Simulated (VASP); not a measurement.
# Sn2Pt (Fm-3m) in VASP: a series of runs

Runs on Sn2Pt. Level: r2SCAN+D4. Tasks: single point.

All numbers are computed with VASP 6.6.1; they aren't measurements. Logs are shortened: lines on timing, memory, paths and dates and some standing lists are left out, and cuts for length are marked.

### 1 The cell of the first run

It takes space group Fm-3m (No. 225, cubic). Conventional cell: a = 6.367 Å, b = 6.367 Å, c = 6.367 Å, α = 90.00°, β = 90.00°, γ = 90.00°. Sn (site symmetry -43m) has 4 Pt at 2.76 Å and 6 Sn at 3.18 Å within 3.6 Å. Within 3.6 Å of Pt (site symmetry m-3m) lie 8 Sn at 2.76 Å.

### 2 Single point, r2SCAN+D4

POSCAR reads:

```
Sn2Pt
1.0
    0.0000000000      3.1836867887      3.1836867887
    3.1836867887      0.0000000000      3.1836867887
    3.1836867887      3.1836867887      0.0000000000
Sn Pt
2 1
Direct
    0.2500000000      0.2500000000      0.2500000000
    0.7500000000      0.7500000000      0.7500000000
    0.0000000000      0.0000000000      0.0000000000
```

INCAR.step1 reads:

```
ALGO     = Normal         # electronic algorithm
EDIFF    = 1E-5           # SCF threshold, eV
ENCUT    = 550            # plane-wave cutoff, eV
GGA      = PE             # functional
GGA_COMPAT= False        
ISMEAR   = 1              # smearing method
LASPH    = True           # aspherical terms in the spheres
LCHARG   = False          # write CHGCAR
LREAL    = False          # projectors in reciprocal space
LWAVE    = True           # write WAVECAR
NBANDS   = 26             # bands
NELM     = 120            # most SCF steps
PREC     = Accurate       # precision mode
SIGMA    = 0.1            # smearing width, eV
```

INCAR.step2 reads:

```
ALGO     = Normal         # electronic algorithm
EDIFF    = 1E-6           # SCF threshold, eV
ENCUT    = 550            # plane-wave cutoff, eV
GGA_COMPAT= False        
ISIF     = 2              # what is computed and relaxed
ISMEAR   = 1              # smearing method
ISTART   = 1            
IVDW     = 13             # dispersion correction
LASPH    = True           # aspherical terms in the spheres
LCHARG   = False          # write CHGCAR
LMIXTAU  = True         
LREAL    = False          # projectors in reciprocal space
LWAVE    = False          # write WAVECAR
METAGGA  = R2SCAN         # meta-GGA
NBANDS   = 26             # bands
NELM     = 120            # most SCF steps
PREC     = Accurate       # precision mode
SIGMA    = 0.1            # smearing width, eV
VDW_A1   = 0.51559235   
VDW_A2   = 5.77342911   
VDW_S6   = 1.0          
VDW_S8   = 0.6018749
```

KPOINTS reads:

```
k-points
0
Gamma
  6 6 6
```

Potentials or basis: VASP PAW PBE potentials, release 64 (Sn_d, Pt).

On the command line:

```bash
$ cat potpaw_PBE.64/Sn_d/POTCAR potpaw_PBE.64/Pt/POTCAR > POTCAR
$ cp INCAR.step1 INCAR
$ mpirun -np 1 vasp_std > vasp.out
$ cp INCAR.step2 INCAR
$ mpirun -np 1 vasp_std > vasp.out
```

OUTCAR:

```text
EDIFF = 1E-6
   ENCUT = 550
   ISIF = 2
   ISMEAR = 1
   ISTART = 1
   IVDW = 13
   LASPH = True
   LREAL = False
   METAGGA = R2SCAN
   NELM = 120
   PREC = Accurate

 ion  position               nearest neighbor table
   1  0.250  0.250  0.250-   3 2.76   3 2.76   3 2.76   3 2.76   2 3.18   2 3.18   2 3.18   2 3.18
                             2 3.18   2 3.18
   2  0.750  0.750  0.750-   3 2.76   3 2.76   3 2.76   3 2.76   1 3.18   1 3.18   1 3.18   1 3.18
                             1 3.18   1 3.18
   3  0.000  0.000  0.000-   2 2.76   2 2.76   1 2.76   1 2.76   2 2.76   1 2.76   2 2.76   1 2.76

  LATTYP: Found a face centered cubic cell.
 ALAT       =     6.3673735774

  Lattice vectors:

 A1 = (   0.0000000000,   3.1836867887,   3.1836867887)
 A2 = (   3.1836867887,   0.0000000000,   3.1836867887)
 A3 = (   3.1836867887,   3.1836867887,   0.0000000000)

Analysis of symmetry for initial positions (statically):
=====================================================================
 Subroutine PRICEL returns:
 Original cell was already a primitive cell.

 Routine SETGRP: Setting up the symmetry group for a
 face centered cubic supercell.

 Subroutine GETGRP returns: Found 48 space group operations
 (whereof 48 operations were pure point group operations)
 out of a pool of 48 trial point group operations.

The static configuration has the point symmetry O_h .

Analysis of symmetry for dynamics (positions and initial velocities):
=====================================================================
 Subroutine PRICEL returns:
 Original cell was already a primitive cell.

 Routine SETGRP: Setting up the symmetry group for a
 face centered cubic supercell.

 Subroutine GETGRP returns: Found 48 space group operations
 (whereof 48 operations were pure point group operations)
 out of a pool of 48 trial point group operations.

The dynamic configuration has the point symmetry O_h .

 Subroutine INISYM returns: Found 48 space group operations
 (whereof 48 operations are pure point group operations),
 and found     1 'primitive' translations

----------------------------------------------------------------------------------------

                                     Primitive cell

  volume of cell :      64.5388

  direct lattice vectors                    reciprocal lattice vectors
     0.000000000  3.183686789  3.183686789    -0.157050625  0.157050625  0.157050625
     3.183686789  0.000000000  3.183686789     0.157050625 -0.157050625  0.157050625
     3.183686789  3.183686789  0.000000000     0.157050625  0.157050625 -0.157050625

  length of vectors
     4.502413035  4.502413035  4.502413035     0.272019662  0.272019662  0.272019662

  position of ions in fractional coordinates (direct lattice)
     0.250000000  0.250000000  0.250000000
     0.750000000  0.750000000  0.750000000
     0.000000000  0.000000000  0.000000000

  ion indices of the primitive-cell ions
   primitive index   ion index
                 1           1
                 2           2
                 3           3

----------------------------------------------------------------------------------------

 KPOINTS: k-points

Automatic generation of k-mesh.
 Grid dimensions read from file:
 generate k-points for:    6    6    6

 Generating k-lattice:

  Cartesian coordinates                     Fractional coordinates (reciprocal lattice)
    -0.026175104  0.026175104  0.026175104     0.166666667  0.000000000  0.000000000
     0.026175104 -0.026175104  0.026175104     0.000000000  0.166666667  0.000000000
     0.026175104  0.026175104 -0.026175104     0.000000000  0.000000000  0.166666667

  Length of vectors
     0.045336610  0.045336610  0.045336610

  Shift w.r.t. Gamma in fractional coordinates (k-lattice)
     0.000000000  0.000000000  0.000000000

 Subroutine IBZKPT returns following result:
 ===========================================

 Found     16 irreducible k-points:

 Following reciprocal coordinates:
            Coordinates               Weight
  0.000000  0.000000  0.000000      1.000000
  0.166667  0.000000  0.000000      8.000000
  0.333333  0.000000  0.000000      8.000000
  0.500000  0.000000  0.000000      4.000000
  0.166667  0.166667  0.000000      6.000000
  0.333333  0.166667  0.000000     24.000000
[... 8 lines left out ...]
 -0.333333  0.333333  0.166667     24.000000
 -0.333333  0.500000  0.166667     12.000000
   k-points           NKPTS =     16   k-points in BZ     NKDIM =     16   number of bands    NBANDS=     26
   number of dos      NEDOS =    301   number of ions     NIONS =      3
   total plane-waves  NPLWV =  46656
   dimension x,y,z NGX =    36 NGY =   36 NGZ =   36
   dimension x,y,z NGXF=    72 NGYF=   72 NGZF=   72
   ions per type =               2   1
   NGX,Y,Z   is equivalent  to a cutoff of  13.29, 13.29, 13.29 a.u.
   NGXF,Y,Z  is equivalent  to a cutoff of  26.59, 26.59, 26.59 a.u.
 SYSTEM =  unknown system
   PREC   = accura    normal or accurate (medium, high low for compatibility)
   ISTART =      1    job   : 0-new  1-cont  2-samecut
   ICHARG =      0    charge: 1-file 2-atom 10-const
   ISPIN  =      1    spin polarized calculation?
   LNONCOLLINEAR =      F non collinear calculations
   LSORBIT =      F    spin-orbit coupling
   LASPH  =      T    aspherical Exc in radial PAW
   ENCUT  =  550.0 eV  40.42 Ry    6.36 a.u.   8.61  8.61  8.61*2*pi/ulx,y,z
   NELM   =    120;   NELMIN=  2; NELMDL=  0     # of ELM steps
   EDIFF  = 0.1E-05   stopping-criterion for ELM
   LREAL  =      F    real-space projection
   EDIFFG = 0.1E-04   stopping-criterion for IOM
   NSW    =      0    number of steps for IOM
   IBRION =     -1    ionic relax: 0-MD 1-quasi-New 2-CG
   NFREE  =      0    steps in history (QN), initial steepest desc. (CG)
   ISIF   =      2    stress and relaxation
   ISYM   =      2    0-nonsym 1-usesym 2-fastsym
   POTIM  = 0.5000    time-step for ionic-motion
   TEBEG  =    0.0;   TEEND  =   0.0 temperature during run
   PSTRESS=    0.0 pullay stress
   NELECT =      38.0000    total number of electrons
   NUPDOWN=      -1.0000    fix difference up-down
   EMIN   =  10.00;   EMAX   =-10.00  energy-range for DOS
   EFERMI =   0.00;   METHOD = LEGACY
   ISMEAR =     1;   SIGMA  =   0.10  broadening in eV -4-tet -1-fermi 0-gaus
   EFERMI_NEDOS =   21; number of points for ismear=-14 and -15
   IALGO  =     38    algorithm
   IMIX   =      4    mixing-type and parameters
     AMIX     =   0.40;   BMIX     =  1.00
     AMIX_MAG =   1.60;   BMIX_MAG =  1.00
  volume/ion in A,a.u.               =      21.51       145.18
  Fermi-wavevector in a.u.,A,eV,Ry     =   1.372131  2.592952 25.616294  1.882745
  Thomas-Fermi vector in A             =   2.497766
   LORBIT       =      0    0 simple, 1 ext, 2 COOP (PROOUT), +10 PAW based schemes
   METAGGA = R2SCAN    functional components
   LHFCALC =     F    Hartree Fock is set to
   AEXX    =    0.0000 exact exchange contribution
   IVDW    =    13    specifies the selected vdW correction
   LEPSILON=     F    determine dielectric tensor
   LRPA    =     F    only Hartree local field effects (RPA)
 non-spin polarized calculation
 Methfessel and Paxton  Order N= 1 SIGMA  =   0.10
  energy-cutoff  :      550.00
  volume of cell :       64.54
 maximum number of plane-waves:      1917
 NGX is ok and might be reduce to    36
   NGX = 17   NGY = 17   NGZ = 17

 number of electron      38.0000004 magnetization

 Free energy of the ion-electron system (eV)
  ---------------------------------------------------
  ext. energy  EPLUGINS =         0.00000000
  ---------------------------------------------------
  free energy    TOTEN  =      -102.20068890 eV

  energy without entropy =     -102.19936356  energy(sigma->0) =     -102.20024712

 E-fermi :  10.0347     XC(G=0): -12.2461

 val. band max:        9.9353346537   @ k =   0.1667   0.1667   0.0000
 cond. band min:      10.0732298192   @ k =   0.5000   0.3333   0.0000
 fundamental gap:      0.1378951655
 Fermi energy:        10.0347454258

 k-point     1 :       0.0000    0.0000    0.0000
  band No.  band energies     occupation
      1     -12.8109      2.00000
      2     -12.8109      2.00000
      3     -12.6944      2.00000
      4     -12.6944      2.00000
      5     -12.6944      2.00000
      6     -12.5249      2.00000
[... 18 lines left out ...]
     25      14.2381      0.00000
     26      14.2381      0.00000

 k-point     2 :       0.1667    0.0000    0.0000
  band No.  band energies     occupation
      1     -12.7830      2.00000
      2     -12.7830      2.00000
      3     -12.6897      2.00000
      4     -12.6825      2.00000
      5     -12.6825      2.00000
      6     -12.5354      2.00000
[... 18 lines left out ...]
     25      15.0676      0.00000
     26      15.0676      0.00000

 k-point     3 :       0.3333    0.0000    0.0000
  band No.  band energies     occupation
      1     -12.7068      2.00000
      2     -12.7068      2.00000
      3     -12.6662      2.00000
      4     -12.6503      2.00000
      5     -12.6503      2.00000
      6     -12.5650      2.00000
[... 18 lines left out ...]
     25      16.9807      0.00000
     26      16.9807      0.00000

 k-point     4 :       0.5000    0.0000    0.0000
  band No.  band energies     occupation
      1     -12.6317      2.00000
      2     -12.6111      2.00000
      3     -12.6111      2.00000
      4     -12.6091      2.00000
      5     -12.6091      2.00000
      6     -12.6036      2.00000
[... 18 lines left out ...]
     25      18.4112      0.00000
     26      18.5760      0.00000
[... 264 lines left out ...]
      1     -12.7524      2.00000
      2     -12.6942      2.00000
      3     -12.6286      2.00000
      4     -12.6221      2.00000
      5     -12.6097      2.00000
      6     -12.6061      2.00000
[... 18 lines left out ...]
     25      17.8164      0.00000
     26      19.1166      0.00000

 k-point    15 :      -0.3333    0.3333    0.1667
  band No.  band energies     occupation
      1     -12.6990      2.00000
      2     -12.6988      2.00000
      3     -12.6690      2.00000
      4     -12.6480      2.00000
      5     -12.6054      2.00000
      6     -12.6021      2.00000
[... 18 lines left out ...]
     25      17.0626      0.00000
     26      20.1322      0.00000

 k-point    16 :      -0.3333    0.5000    0.1667
  band No.  band energies     occupation
      1     -12.7464      2.00000
      2     -12.7008      2.00000
      3     -12.6898      2.00000
      4     -12.6307      2.00000
      5     -12.6045      2.00000
      6     -12.6002      2.00000
[... 18 lines left out ...]
     25      19.0194      0.00000
     26      20.2802      0.00000

------------------------ aborting loop because EDIFF is reached ----------------------------------------

  DFT-D4 for vdW energy calculation

  Edisp (eV):   -0.52859

  FORCE on cell =-STRESS in cart. coord.  units (eV):
  Direction    XX          YY          ZZ          XY          YZ          ZX
  --------------------------------------------------------------------------------------
  -------------------------------------------------------------------------------------
  Total       1.79654     1.79654     1.79654    -0.00000    -0.00000     0.00000
  in kB      44.59916    44.59916    44.59916    -0.00000    -0.00000     0.00000
  external pressure =       44.60 kB  Pullay stress =        0.00 kB

 VOLUME and BASIS-vectors are now :
 -----------------------------------------------------------------------------
  energy-cutoff  :      550.00
  volume of cell :       64.54
      direct lattice vectors                 reciprocal lattice vectors
     0.000000000  3.183686789  3.183686789    -0.157050625  0.157050625  0.157050625
     3.183686789  0.000000000  3.183686789     0.157050625 -0.157050625  0.157050625
     3.183686789  3.183686789  0.000000000     0.157050625  0.157050625 -0.157050625

 POSITION                                       TOTAL-FORCE (eV/Angst)
 -----------------------------------------------------------------------------------
      1.59184      1.59184      1.59184         0.000000      0.000000      0.000000
      4.77553      4.77553      4.77553        -0.000000     -0.000000     -0.000000
      0.00000      0.00000      0.00000         0.000000      0.000000      0.000000
 -----------------------------------------------------------------------------------
    total drift:                                0.000000      0.000000      0.000000

  FREE ENERGIE OF THE ION-ELECTRON SYSTEM (eV)
  ---------------------------------------------------
  free  energy   TOTEN  =      -102.7292813925 eV

  energy  without entropy=     -102.7279560498  energy(sigma->0) =     -102.72883961
```

Run time: 99 s. Hardware: 1 thread of Intel Xeon 6975P-C (Granite Rapids), shared host; peak memory 0.22 GiB.

What came out:

```yaml
Free_energy: -102.7293 eV
Pressure: 4.5 GPa
Band_gap_on_the_k_mesh: zero (band 19 reaches 12.55 eV, above the bottom of band 20 at 9.28 eV)
Dispersion_energy_per_atom: -0.176 eV
```

Caveat: the PAW data sets were made with another functional, which shifts forces and pressure a little; spin-orbit coupling is left out, which moves the levels of the heavy elements; pairwise dispersion overbinds metals, which lowers pressure and volume.

[end of part 1 of 3]
